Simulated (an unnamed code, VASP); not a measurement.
# Cross-check of ZrS2 between VASP and the unnamed code

One calculation is typed for both programs; each brings its own data sets and cutoff. How far apart do they land? The cell is taken from a series of VASP runs on this material, whose earlier steps may have relaxed, scaled or displaced it; both programs get it as it stands.

Program: the unnamed code. Level of theory: plane waves, with VASP 6.6.1 beside it; band structure at HSE06 and band structure at r2SCAN-EpsX with an exact-exchange share of 0.102. Results are calculated unless marked as measured.

## Step 1: The structure

The structure is trigonal, space group P-3m1 (No. 164). The conventional cell has a = 3.661 Å, b = 3.661 Å, c = 5.827 Å, α = 90.00°, β = 90.00°, γ = 120.00°. Zr has 6 S at 2.53 Å nearest. Nearest to S lie 3 Zr at 2.53 Å. Farther neighbours and most contacts between anions are not listed.

Coordinates:

```xyz
3
Lattice="3.6615 0.0000 0.0000 -1.8307 3.1710 0.0000 0.0000 0.0000 5.8270" Properties=species:S:1:pos:R:3 pbc="T T T"
Zr    0.0000    0.0000    0.0000
S     0.0000    2.1140    1.3863
S     1.8307    1.0570    4.4407
```

## Step 2: VASP: band structure, HSE06

The same path points are solved in both programs, so levels can be compared one by one.

Lines of VASP's logs that name or quote its potential files are left out.

The run reads the wave functions of an earlier VASP run, which isn't shown here.

The input, INCAR:

```
SYSTEM = ZrS2
PREC = Accurate
ENCUT = 350
EDIFF = 1E-06
NELM = 100
ISMEAR = 0
SIGMA = 0.03
LREAL = .FALSE.
ALGO = Normal
LHFCALC = .TRUE.
AEXX = 0.25
GGA = PE
HFSCREEN = 0.2
LASPH = .TRUE.
NBANDS = 18
PRECFOCK = Fast
LORBIT = 11
LWAVE = .FALSE.
LCHARG = .FALSE.
KPAR = 4
```

The input, POSCAR:

```
ZrS2
1.0
    3.6614999931      0.0000000000      0.0000000000
   -1.8307499965      3.1709520100      0.0000000000
    0.0000000000      0.0000000000      5.8270000000
Zr S
1 2
Direct
    0.0000000000      0.0000000000      0.0000000000
    0.3333333333      0.6666666667      0.2379099700
    0.6666666667      0.3333333333      0.7620900300
```

The input, KPOINTS:

```
Automatic mesh
0
Gamma
5 5 3
0 0 0
```

The input, KPOINTS_OPT:

```
Line mode
10
Line-mode
Reciprocal
  0.00000000   0.00000000   0.00000000 GAMMA
  0.50000000   0.00000000   0.00000000 M

  0.50000000   0.00000000   0.00000000 M
  0.33333333   0.33333333   0.00000000 K

  0.33333333   0.33333333   0.00000000 K
  0.00000000   0.00000000   0.00000000 GAMMA

  0.00000000   0.00000000   0.00000000 GAMMA
  0.00000000   0.00000000   0.50000000 A

  0.00000000   0.00000000   0.50000000 A
  0.50000000   0.00000000   0.50000000 L

  0.50000000   0.00000000   0.50000000 L
  0.33333333   0.33333333   0.50000000 H

  0.33333333   0.33333333   0.50000000 H
  0.00000000   0.00000000   0.50000000 A

  0.50000000   0.00000000   0.50000000 L
  0.50000000   0.00000000   0.00000000 M

  0.33333333   0.33333333   0.00000000 K
  0.33333333   0.33333333   0.50000000 H
```

The projector-augmented-wave data sets are Zr_sv and S (PBE family, release 64).

The run is started by

```console
mpirun -np 4 vasp_std
```

Numbers of over 12 decimals in the logs are rounded to 6 here.

What it wrote:

```text
[banner, memory and clock lines left out]
running    4 mpi-ranks, on    1 nodes
 distrk:  each k-point on    1 cores,    4 groups
 distr:  one band on    1 cores,    1 groups

 POSCAR found type information on POSCAR ZrS
 POSCAR found :  2 types and       3 ions
 LDA part: xc-table for (Slater+PW92), standard interpolation
 found WAVECAR, reading the header
 POSCAR, INCAR and KPOINTS ok, starting setup
 FFT: planning ... GRIDC
 FFT: planning ... GRID_SOFT
 FFT: planning ... GRID
 reading WAVECAR
 the WAVECAR file was read successfully
 initial charge from wavefunction
 entering main loop
       N       E                     dE             d eps       ncg     rms          rms(c)
DAV:   1    -0.254789834279E+02   -0.25479E+02   -0.17506E+00   442   0.756E+00    0.360E+00
DAV:   2    -0.254480207488E+02    0.30963E-01   -0.98858E-02   448   0.241E+00    0.258E+00
DAV:   3    -0.254454698773E+02    0.25509E-02   -0.47753E-02   514   0.115E+00    0.178E+00
DAV:   4    -0.254458010262E+02   -0.33115E-03   -0.37460E-03   634   0.373E-01    0.106E+00
DAV:   5    -0.254452076626E+02    0.59336E-03   -0.14447E-03   512   0.237E-01    0.574E-01
DAV:   6    -0.254452032424E+02    0.44203E-05   -0.39150E-04   520   0.115E-01    0.285E-01
DAV:   7    -0.254451778527E+02    0.25390E-04   -0.26668E-05   610   0.387E-02    0.160E-01
DAV:   8    -0.254451718258E+02    0.60269E-05   -0.14926E-05   538   0.252E-02    0.895E-02
DAV:   9    -0.254451708236E+02    0.10023E-05   -0.30145E-06   462   0.136E-02    0.467E-02
DAV:  10    -0.254451706399E+02    0.18371E-06   -0.89830E-07   268   0.812E-03
   1 F= -.25445171E+02 E0= -.25445171E+02  d E =-.145783E-16
 Start KPOINTS_OPT (optional k-point list driver)
k-point batch [1-12\90]
       N       E                     dE             ncg
DAV:   1    -0.979381444214E+03   -0.55958E+04      440
DAV:   2    -0.295598362089E+04   -0.19766E+04      534
DAV:   3    -0.312623680566E+04   -0.17025E+03      692
DAV:   4    -0.313217448601E+04   -0.59377E+01      596
DAV:   5    -0.313235607535E+04   -0.18159E+00      664
DAV:   6    -0.313236200980E+04   -0.59344E-02      664
DAV:   7    -0.313236213234E+04   -0.12255E-03      674
DAV:   8    -0.313236213415E+04   -0.18057E-05      478
DAV:   9    -0.313236213422E+04   -0.73447E-07      480
[...]
k-point batch [85-90\90]
       N       E                     dE             ncg
DAV:   1     0.348218702429E+04   -0.48457E+04      216
DAV:   2     0.252403843695E+04   -0.95815E+03      254
DAV:   3     0.244548660677E+04   -0.78552E+02      350
DAV:   4     0.244238006694E+04   -0.31065E+01      306
DAV:   5     0.244229357411E+04   -0.86493E-01      322
DAV:   6     0.244229083653E+04   -0.27376E-02      304
DAV:   7     0.244229077261E+04   -0.63920E-04      310
DAV:   8     0.244229077091E+04   -0.16969E-05      230
DAV:   9     0.244229077085E+04   -0.65946E-07      230
```

Parts of OUTCAR (step 2):

```text
ion  position               nearest neighbor table
   1  0.000  0.000  0.000-   2 2.53   3 2.53   2 2.53   3 2.53   3 2.53   2 2.53
   2  0.333  0.667  0.238-   1 2.53   1 2.53   1 2.53
   3  0.667  0.333  0.762-   1 2.53   1 2.53   1 2.53

  LATTYP: Found a hexagonal cell.
 ALAT       =     3.6614999931
 C/A-ratio  =     1.5914242827

 Subroutine GETGRP returns: Found 12 space group operations
 (whereof 12 operations were pure point group operations)

The static configuration has the point symmetry D_3d.

 Found     12 irreducible k-points:

   k-points           NKPTS =     12   k-points in BZ     NKDIM =     75   number of bands    NBANDS=     18

   dimension x,y,z NGX =    24 NGY =   24 NGZ =   36
   dimension x,y,z NGXF=    48 NGYF=   48 NGZF=   72

   ENCUT  =  350.0 eV  25.72 Ry    5.07 a.u.   5.59  5.59  8.89*2*pi/ulx,y,z

   NELECT =      24.0000    total number of electrons

 k-points in reciprocal lattice and weights: Automatic mesh
   0.00000000  0.00000000  0.00000000       0.013
   0.20000000  0.00000000  0.00000000       0.080
   0.40000000  0.00000000  0.00000000       0.080
   0.20000000  0.20000000  0.00000000       0.080
   0.40000000  0.20000000  0.00000000       0.080
   0.00000000  0.00000000  0.33333333       0.027
   0.20000000  0.00000000  0.33333333       0.080
   0.00000000  0.20000000  0.33333333       0.080
   0.40000000  0.00000000  0.33333333       0.080
   0.00000000  0.40000000  0.33333333       0.080
   0.20000000  0.20000000  0.33333333       0.160
   0.40000000  0.20000000  0.33333333       0.160

  exchange ACFDT corr.  =         0.00000000  see jH, gK, PRB 81, 115126

 average (electrostatic) potential at core
       1 -74.4975       2 -82.0990       3 -82.0990

 E-fermi :   4.3366

 k-point     1 :       0.0000    0.0000    0.0000
  band No.  band energies     occupation
    ...
      8       0.7453      2.00000
      9       0.7453      2.00000
     10       3.9960      2.00000
     11       3.9960      2.00000
     12       4.1713      2.00000
     13       6.6014      0.00000
     14       6.6014      0.00000
     15       7.7699      0.00000
     16      10.4228      0.00000
     17      10.4228      0.00000
    ...

 k-point     2 :       0.2000    0.0000    0.0000
  band No.  band energies     occupation
    ...
      8       0.5258      2.00000
      9       1.0034      2.00000
     10       1.9837      2.00000
     11       3.1799      2.00000
     12       4.0354      2.00000
     13       6.6488      0.00000
     14       7.6293      0.00000
     15       8.1582      0.00000
     16       9.9340      0.00000
     17      10.3537      0.00000
    ...

 k-point     3 :       0.4000    0.0000    0.0000
  band No.  band energies     occupation
    ...
      8       0.8926      2.00000
      9       1.2218      2.00000
     10       1.2392      2.00000
     11       2.6041      2.00000
     12       2.6758      2.00000
     13       6.2831      0.00000
     14       8.4315      0.00000
     15       8.7953      0.00000
     16      11.0197      0.00000
     17      11.1010      0.00000
    ...

  energy-cutoff  :      350.00
  volume of cell :       67.65
      direct lattice vectors                 reciprocal lattice vectors
     3.661499993  0.000000000  0.000000000     0.273112113  0.157681352  0.000000000
    -1.830749997  3.170952010  0.000000000     0.000000000  0.315362704  0.000000000
     0.000000000  0.000000000  5.827000000     0.000000000  0.000000000  0.171614896

 POSITION                                       TOTAL-FORCE (eV/Angst)
 -----------------------------------------------------------------------------------
      0.00000      0.00000      0.00000        -0.000000      0.000000      0.000000
     -0.00000      2.11397      1.38630         0.000000      0.000000      0.581428
      1.83075      1.05698      4.44070        -0.000000      0.000000     -0.581428
 -----------------------------------------------------------------------------------
    total drift:                                0.000000     -0.000000     -0.000000

  FREE ENERGIE OF THE ION-ELECTRON SYSTEM (eV)
  ---------------------------------------------------
  free  energy   TOTEN  =       -25.4451706399 eV

  energy  without entropy=      -25.4451706399  energy(sigma->0) =      -25.44517064

 total charge
# of ion       s       p       d       tot
------------------------------------------
    1        2.176   6.040   1.377   9.593
    2        1.337   2.465   0.000   3.802
    3        1.337   2.465   0.000   3.802
--------------------------------------------------
tot          4.850  10.971   1.377  17.198

[... 3 further parts left out ...]
```

The k-mesh is coarse for exact exchange; levels may shift by about 0.1 eV on a finer one.

(Continued in part 2 of 3.)

[Lines on the potential files, build, host, timing and source positions are cut from VASP's logs without a mark.]

[Logs are printed without paths, hosts, clocks, repeated set-up lines and the standing remarks that a program may print on its own settings, such as how far it seeks lower states.]

[Hosts, paths, dates, database ids (printed as entryN), source tags and the programs' standing remarks are cut or masked in the printed files.]
